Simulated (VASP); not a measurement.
# RbBH4 (C222) in VASP: single point with r2SCAN

Aim: the single point of RbBH4 with r2SCAN.

Program: VASP 6.6.1. These are calculated values, not measurements. Logs are shortened: lines on timing, memory, paths and dates and some standing lists are left out, and cuts for length are marked.

## Step 1: The cell of the first run

The structure is orthorhombic, space group C222 (No. 21). Conventional cell: a = 5.134 Å, b = 5.368 Å, c = 3.910 Å, α = 90.00°, β = 90.00°, γ = 90.00°. Rb (site symmetry 222) has 24 H at 2.42 to 3.62 Å and 8 B at 3.23 to 3.32 Å and 6 Rb at 3.71 to 3.91 Å within 4.0 Å. Within 1.5 Å of B (site symmetry 222) lie 4 H at 1.12 Å. Within 1.5 Å of H (site symmetry 1) lie 1 B at 1.12 Å.

## Step 2: Single point, r2SCAN

POSCAR reads:

```
RbBH4
1.0
    2.5671500000     -2.6839500000      0.0000000000
    2.5671500000      2.6839500000      0.0000000000
    0.0000000000      0.0000000000      3.9098000000
Rb B H
1 1 4
Direct
    0.0000000000      0.0000000000      0.0000000000
    0.5000000000      0.5000000000      0.5000000000
    0.7410000000      0.5010000000      0.6730000000
    0.2590000000      0.4990000000      0.6730000000
    0.4990000000      0.2590000000      0.3270000000
    0.5010000000      0.7410000000      0.3270000000
```

INCAR.step1 reads:

```
SYSTEM = RbBH4
  PREC = Accurate
  ENCUT = 520
  ISMEAR = 0
  SIGMA = 0.01
  LREAL = .False.
  LASPH = .True.
  NELM = 100
  NBANDS = 17
  GGA = PE
  ALGO = Normal
  EDIFF = 1E-4
  LWAVE = .True.
  LCHARG = .False.
```

INCAR.step2 reads:

```
SYSTEM = RbBH4
  PREC = Accurate
  ENCUT = 520
  EDIFF = 1E-7
  ISMEAR = 0
  SIGMA = 0.01
  LREAL = .False.
  LASPH = .True.
  NELM = 100
  ALGO = Normal
  ISIF = 2
  LWAVE = .False.
  LCHARG = .False.
  METAGGA = R2SCAN
  LMIXTAU = .True.
  NBANDS = 17
  ISTART = 1
```

KPOINTS reads:

```
regular mesh
0
Gamma
  6 6 6
  0 0 0
```

Potentials or basis: VASP PAW PBE potentials, release 64 (Rb_sv, B, H).

The run is started by

```
> cat potpaw_PBE.64/Rb_sv/POTCAR potpaw_PBE.64/B/POTCAR potpaw_PBE.64/H/POTCAR > POTCAR
> cp INCAR.step1 INCAR
> mpirun -np 1 vasp_std > vasp.out
> cp INCAR.step2 INCAR
> mpirun -np 1 vasp_std > vasp.out
```

OUTCAR:

```text
SYSTEM = RbBH4
   PREC = Accurate
   ENCUT = 520
   EDIFF = 1E-7
   ISMEAR = 0
   LREAL = .False.
   LASPH = .True.
   NELM = 100
   ISIF = 2
   METAGGA = R2SCAN
   ISTART = 1

 ion  position               nearest neighbor table
   1  0.000  0.000  0.000-   3 2.42   4 2.42   5 2.42   6 2.42   6 2.49   3 2.49   4 2.49   5 2.49
                             2 3.23   2 3.23   2 3.23   2 3.23   2 3.32   2 3.32   2 3.32   2 3.32
   2  0.500  0.500  0.500-   3 1.12   4 1.12   5 1.12   6 1.12   1 3.23   1 3.23   1 3.23   1 3.23
                             1 3.32   1 3.32   1 3.32   1 3.32
   3  0.741  0.501  0.673-   2 1.12   1 2.42   1 2.49   1 3.34
   4  0.259  0.499  0.673-   2 1.12   1 2.42   1 2.49   1 3.34
   5  0.499  0.259  0.327-   2 1.12   1 2.42   1 2.49   1 3.34
   6  0.501  0.741  0.327-   2 1.12   1 2.42   1 2.49   1 3.34

  LATTYP: Found a base centered orthorhombic cell.
 ALAT       =     5.1343000000
 B/A-ratio  =     1.0454979257
 C/A-ratio  =     0.7615059502

  Lattice vectors:

 A1 = (   2.5671500000,  -2.6839500000,   0.0000000000)
 A2 = (   2.5671500000,   2.6839500000,   0.0000000000)
 A3 = (   0.0000000000,   0.0000000000,   3.9098000000)

Analysis of symmetry for initial positions (statically):
=====================================================================
 Subroutine PRICEL returns:
 Original cell was already a primitive cell.

 Routine SETGRP: Setting up the symmetry group for a
 base centered orthorhombic supercell.

 Subroutine GETGRP returns: Found  4 space group operations
 (whereof  4 operations were pure point group operations)
 out of a pool of  8 trial point group operations.

The static configuration has the point symmetry D_2 .

Analysis of symmetry for dynamics (positions and initial velocities):
=====================================================================
 Subroutine PRICEL returns:
 Original cell was already a primitive cell.

 Routine SETGRP: Setting up the symmetry group for a
 base centered orthorhombic supercell.

 Subroutine GETGRP returns: Found  4 space group operations
 (whereof  4 operations were pure point group operations)
 out of a pool of  8 trial point group operations.

The dynamic configuration has the point symmetry D_2 .

 Subroutine INISYM returns: Found  4 space group operations
 (whereof  4 operations are pure point group operations),
 and found     1 'primitive' translations

[... 101 lines left out ...]
   NELM   =    100;   NELMIN=  2; NELMDL=  0     # of ELM steps
   EDIFF  = 0.1E-06   stopping-criterion for ELM
   LREAL  =      F    real-space projection
   EDIFFG = 0.1E-05   stopping-criterion for IOM
   NSW    =      0    number of steps for IOM
   IBRION =     -1    ionic relax: 0-MD 1-quasi-New 2-CG
   NFREE  =      0    steps in history (QN), initial steepest desc. (CG)
   ISIF   =      2    stress and relaxation
   ISYM   =      2    0-nonsym 1-usesym 2-fastsym
   POTIM  = 0.5000    time-step for ionic-motion
   TEBEG  =    0.0;   TEEND  =   0.0 temperature during run
   PSTRESS=    0.0 pullay stress
   NELECT =      16.0000    total number of electrons
   NUPDOWN=      -1.0000    fix difference up-down
   EMIN   =  10.00;   EMAX   =-10.00  energy-range for DOS
   EFERMI =   0.00;   METHOD = LEGACY
   ISMEAR =     0;   SIGMA  =   0.01  broadening in eV -4-tet -1-fermi 0-gaus
   EFERMI_NEDOS =   21; number of points for ismear=-14 and -15
   IALGO  =     38    algorithm
   IMIX   =      4    mixing-type and parameters
     AMIX     =   0.40;   BMIX     =  1.00
     AMIX_MAG =   1.60;   BMIX_MAG =  1.00
  volume/ion in A,a.u.               =       8.98        60.60
  Fermi-wavevector in a.u.,A,eV,Ry     =   1.092223  2.064003 16.231093  1.192952
  Thomas-Fermi vector in A             =   2.228484
   LORBIT       =      0    0 simple, 1 ext, 2 COOP (PROOUT), +10 PAW based schemes
   METAGGA = R2SCAN    functional components
   LHFCALC =     F    Hartree Fock is set to
   AEXX    =    0.0000 exact exchange contribution
   IVDW    =     0    specifies the selected vdW correction
   LEPSILON=     F    determine dielectric tensor
   LRPA    =     F    only Hartree local field effects (RPA)
 non-spin polarized calculation
 Gauss-broadening in eV      SIGMA  =   0.01
  energy-cutoff  :      520.00
  volume of cell :       53.88
 maximum number of plane-waves:      1474
   NGX = 13   NGY = 13   NGZ = 15

 number of electron      16.0000000 magnetization

 Free energy of the ion-electron system (eV)
  ---------------------------------------------------
  ext. energy  EPLUGINS =         0.00000000
  ---------------------------------------------------
  free energy    TOTEN  =       -36.29357084 eV

  energy without entropy =      -36.29357084  energy(sigma->0) =      -36.29357084

 E-fermi :  -1.0987     XC(G=0):  -9.5188

 val. band max:       -1.2308046515   @ k =   0.0000   0.0000   0.0000
 cond. band min:       4.6528295377   @ k =   0.5000  -0.0000   0.5000
 fundamental gap:      5.8836341892
 Fermi energy:        -1.0986807645

 k-point     1 :       0.0000    0.0000    0.0000
  band No.  band energies     occupation
      1     -26.4865      2.00000
      2     -10.0385      2.00000
      3      -9.8632      2.00000
      4      -9.8104      2.00000
      5      -9.4124      2.00000
      6      -2.8665      2.00000
[... 457 lines left out ...]
      4      -9.8568      2.00000
      5      -7.9624      2.00000
      6      -3.4568      2.00000
[... 9 lines left out ...]
     16      14.1065      0.00000
     17      14.4303      0.00000

 [... further k-points ...]
[... 5 lines left out ...]
  --------------------------------------------------------------------------------------
  -------------------------------------------------------------------------------------
  Total        8.5504238      7.6540020      5.3331202      0.0000000      0.0000000      0.0000000
  in kB      254.2658395    227.6087477    158.5921724      0.0000000      0.0000000      0.0000000
  external PRESSURE =     213.4889199 kB  Pullay stress =       0.0000000 kB

 VOLUME and BASIS-vectors are now :
 -----------------------------------------------------------------------------
  energy-cutoff  :      520.00
  volume of cell :       53.88
      direct lattice vectors                 reciprocal lattice vectors
     2.567150000 -2.683950000  0.000000000     0.194768518 -0.186292591  0.000000000
     2.567150000  2.683950000  0.000000000     0.194768518  0.186292591  0.000000000
     0.000000000  0.000000000  3.909800000     0.000000000  0.000000000  0.255767558

 POSITION                                       TOTAL-FORCE (eV/Angst)
 -----------------------------------------------------------------------------------
      0.00000      0.00000      0.00000         0.000000     -0.000000      0.000000
      2.56715      0.00000      1.95490         0.000000      0.000000      0.000000
      3.18840     -0.64415      2.63130         1.149527     -1.135999      0.795578
      1.94590      0.64415      2.63130        -1.149527      1.135999      0.795578
      1.94590     -0.64415      1.27850        -1.149527     -1.135999     -0.795578
      3.18840      0.64415      1.27850         1.149527      1.135999     -0.795578
 -----------------------------------------------------------------------------------
    total drift:                                0.000000     -0.000000      0.000000

  FREE ENERGIE OF THE ION-ELECTRON SYSTEM (eV)
  ---------------------------------------------------
  free  energy   TOTEN  =       -36.2935708392 eV

  energy  without entropy=      -36.2935708392  energy(sigma->0) =      -36.29357084
```

OSZICAR.step1:

```text
N       E                     dE             d eps       ncg     rms          rms(c)
DAV:   1     0.389973241682E+02    0.38997E+02   -0.71488E+03  1768   0.856E+02
DAV:   2    -0.237365243746E+02   -0.62734E+02   -0.58502E+02  2372   0.163E+02
DAV:   3    -0.265961443447E+02   -0.28596E+01   -0.28457E+01  2433   0.296E+01
DAV:   4    -0.266726411220E+02   -0.76497E-01   -0.76482E-01  2436   0.435E+00
DAV:   5    -0.266735765802E+02   -0.93546E-03   -0.93543E-03  2502   0.411E-01    0.989E+00
DAV:   6    -0.227365216877E+02    0.39371E+01   -0.22484E+00  2134   0.146E+01    0.632E+00
DAV:   7    -0.219408946577E+02    0.79563E+00   -0.21070E+00  2219   0.102E+01    0.299E+00
DAV:   8    -0.219237452670E+02    0.17149E-01   -0.35847E-01  1945   0.356E+00    0.463E-01
DAV:   9    -0.219164306873E+02    0.73146E-02   -0.27000E-02  2269   0.115E+00    0.279E-01
DAV:  10    -0.219169411856E+02   -0.51050E-03   -0.28037E-03  2088   0.425E-01    0.859E-02
DAV:  11    -0.219171485209E+02   -0.20734E-03   -0.11020E-03  2099   0.231E-01    0.317E-02
DAV:  12    -0.219171389138E+02    0.96071E-05   -0.14301E-04  1793   0.745E-02
   1 F= -.21917139E+02 E0= -.21917139E+02  d E =-.106939E-59
```

Wall time 65 s (1 thread of Intel Xeon 6975P-C (Granite Rapids), shared host); peak memory 0.2 GiB.

Results:

```yaml
Free_energy: -36.2936 eV
Pressure: 21.3 GPa
Largest_force: 1.801 eV/Å
Band_gap_on_the_k_mesh: 5.88 eV (least direct gap 5.99 eV)
```

Forces in eV/Å, atoms in the order of the input:
```
Rb   0.000  0.000  0.000
B    0.000  0.000  0.000
H    1.150 -1.136  0.796
H   -1.150  1.136  0.796
H   -1.150 -1.136 -0.796
H    1.150  1.136 -0.796
```

Stress tensor (GPa, compression positive):
```
25.43  0.00  0.00
 0.00 22.76  0.00
 0.00  0.00 15.86
```

Levels at points of the mesh, in eV from the valence-band top:
```tsv
k point	band 4	band 5	band 6	band 7	band 8	band 9	band 10	band 11	band 12	band 13
(0.00, 0.00, 0.00)	-8.58	-8.18	-1.64	-0.31	0.00	6.11	6.17	8.63	10.98	11.26
(0.50, 0.00, 0.00)	-8.46	-6.20	-2.93	-1.59	-0.46	7.51	9.80	10.14	10.82	11.63
(0.50, 0.50, 0.00)	-8.46	-7.02	-2.02	-1.70	-0.82	6.87	8.06	8.23	8.45	14.03
(0.00, 0.00, 0.50)	-8.49	-6.33	-3.29	-0.39	-0.35	7.02	8.18	10.44	11.06	11.07
(0.50, 0.00, 0.50)	-8.41	-7.26	-2.02	-1.66	-0.17	5.88	8.50	9.02	10.00	13.12
(0.50, 0.50, 0.50)	-8.95	-6.46	-2.71	-2.48	-2.39	9.02	9.57	10.97	11.01	12.00
```

Caveat: the cell stands under pressure; the PAW data sets were made with another functional, which shifts forces and pressure a little. r2SCAN opens gaps a little over a GGA but as a rule still falls short of measured ones.
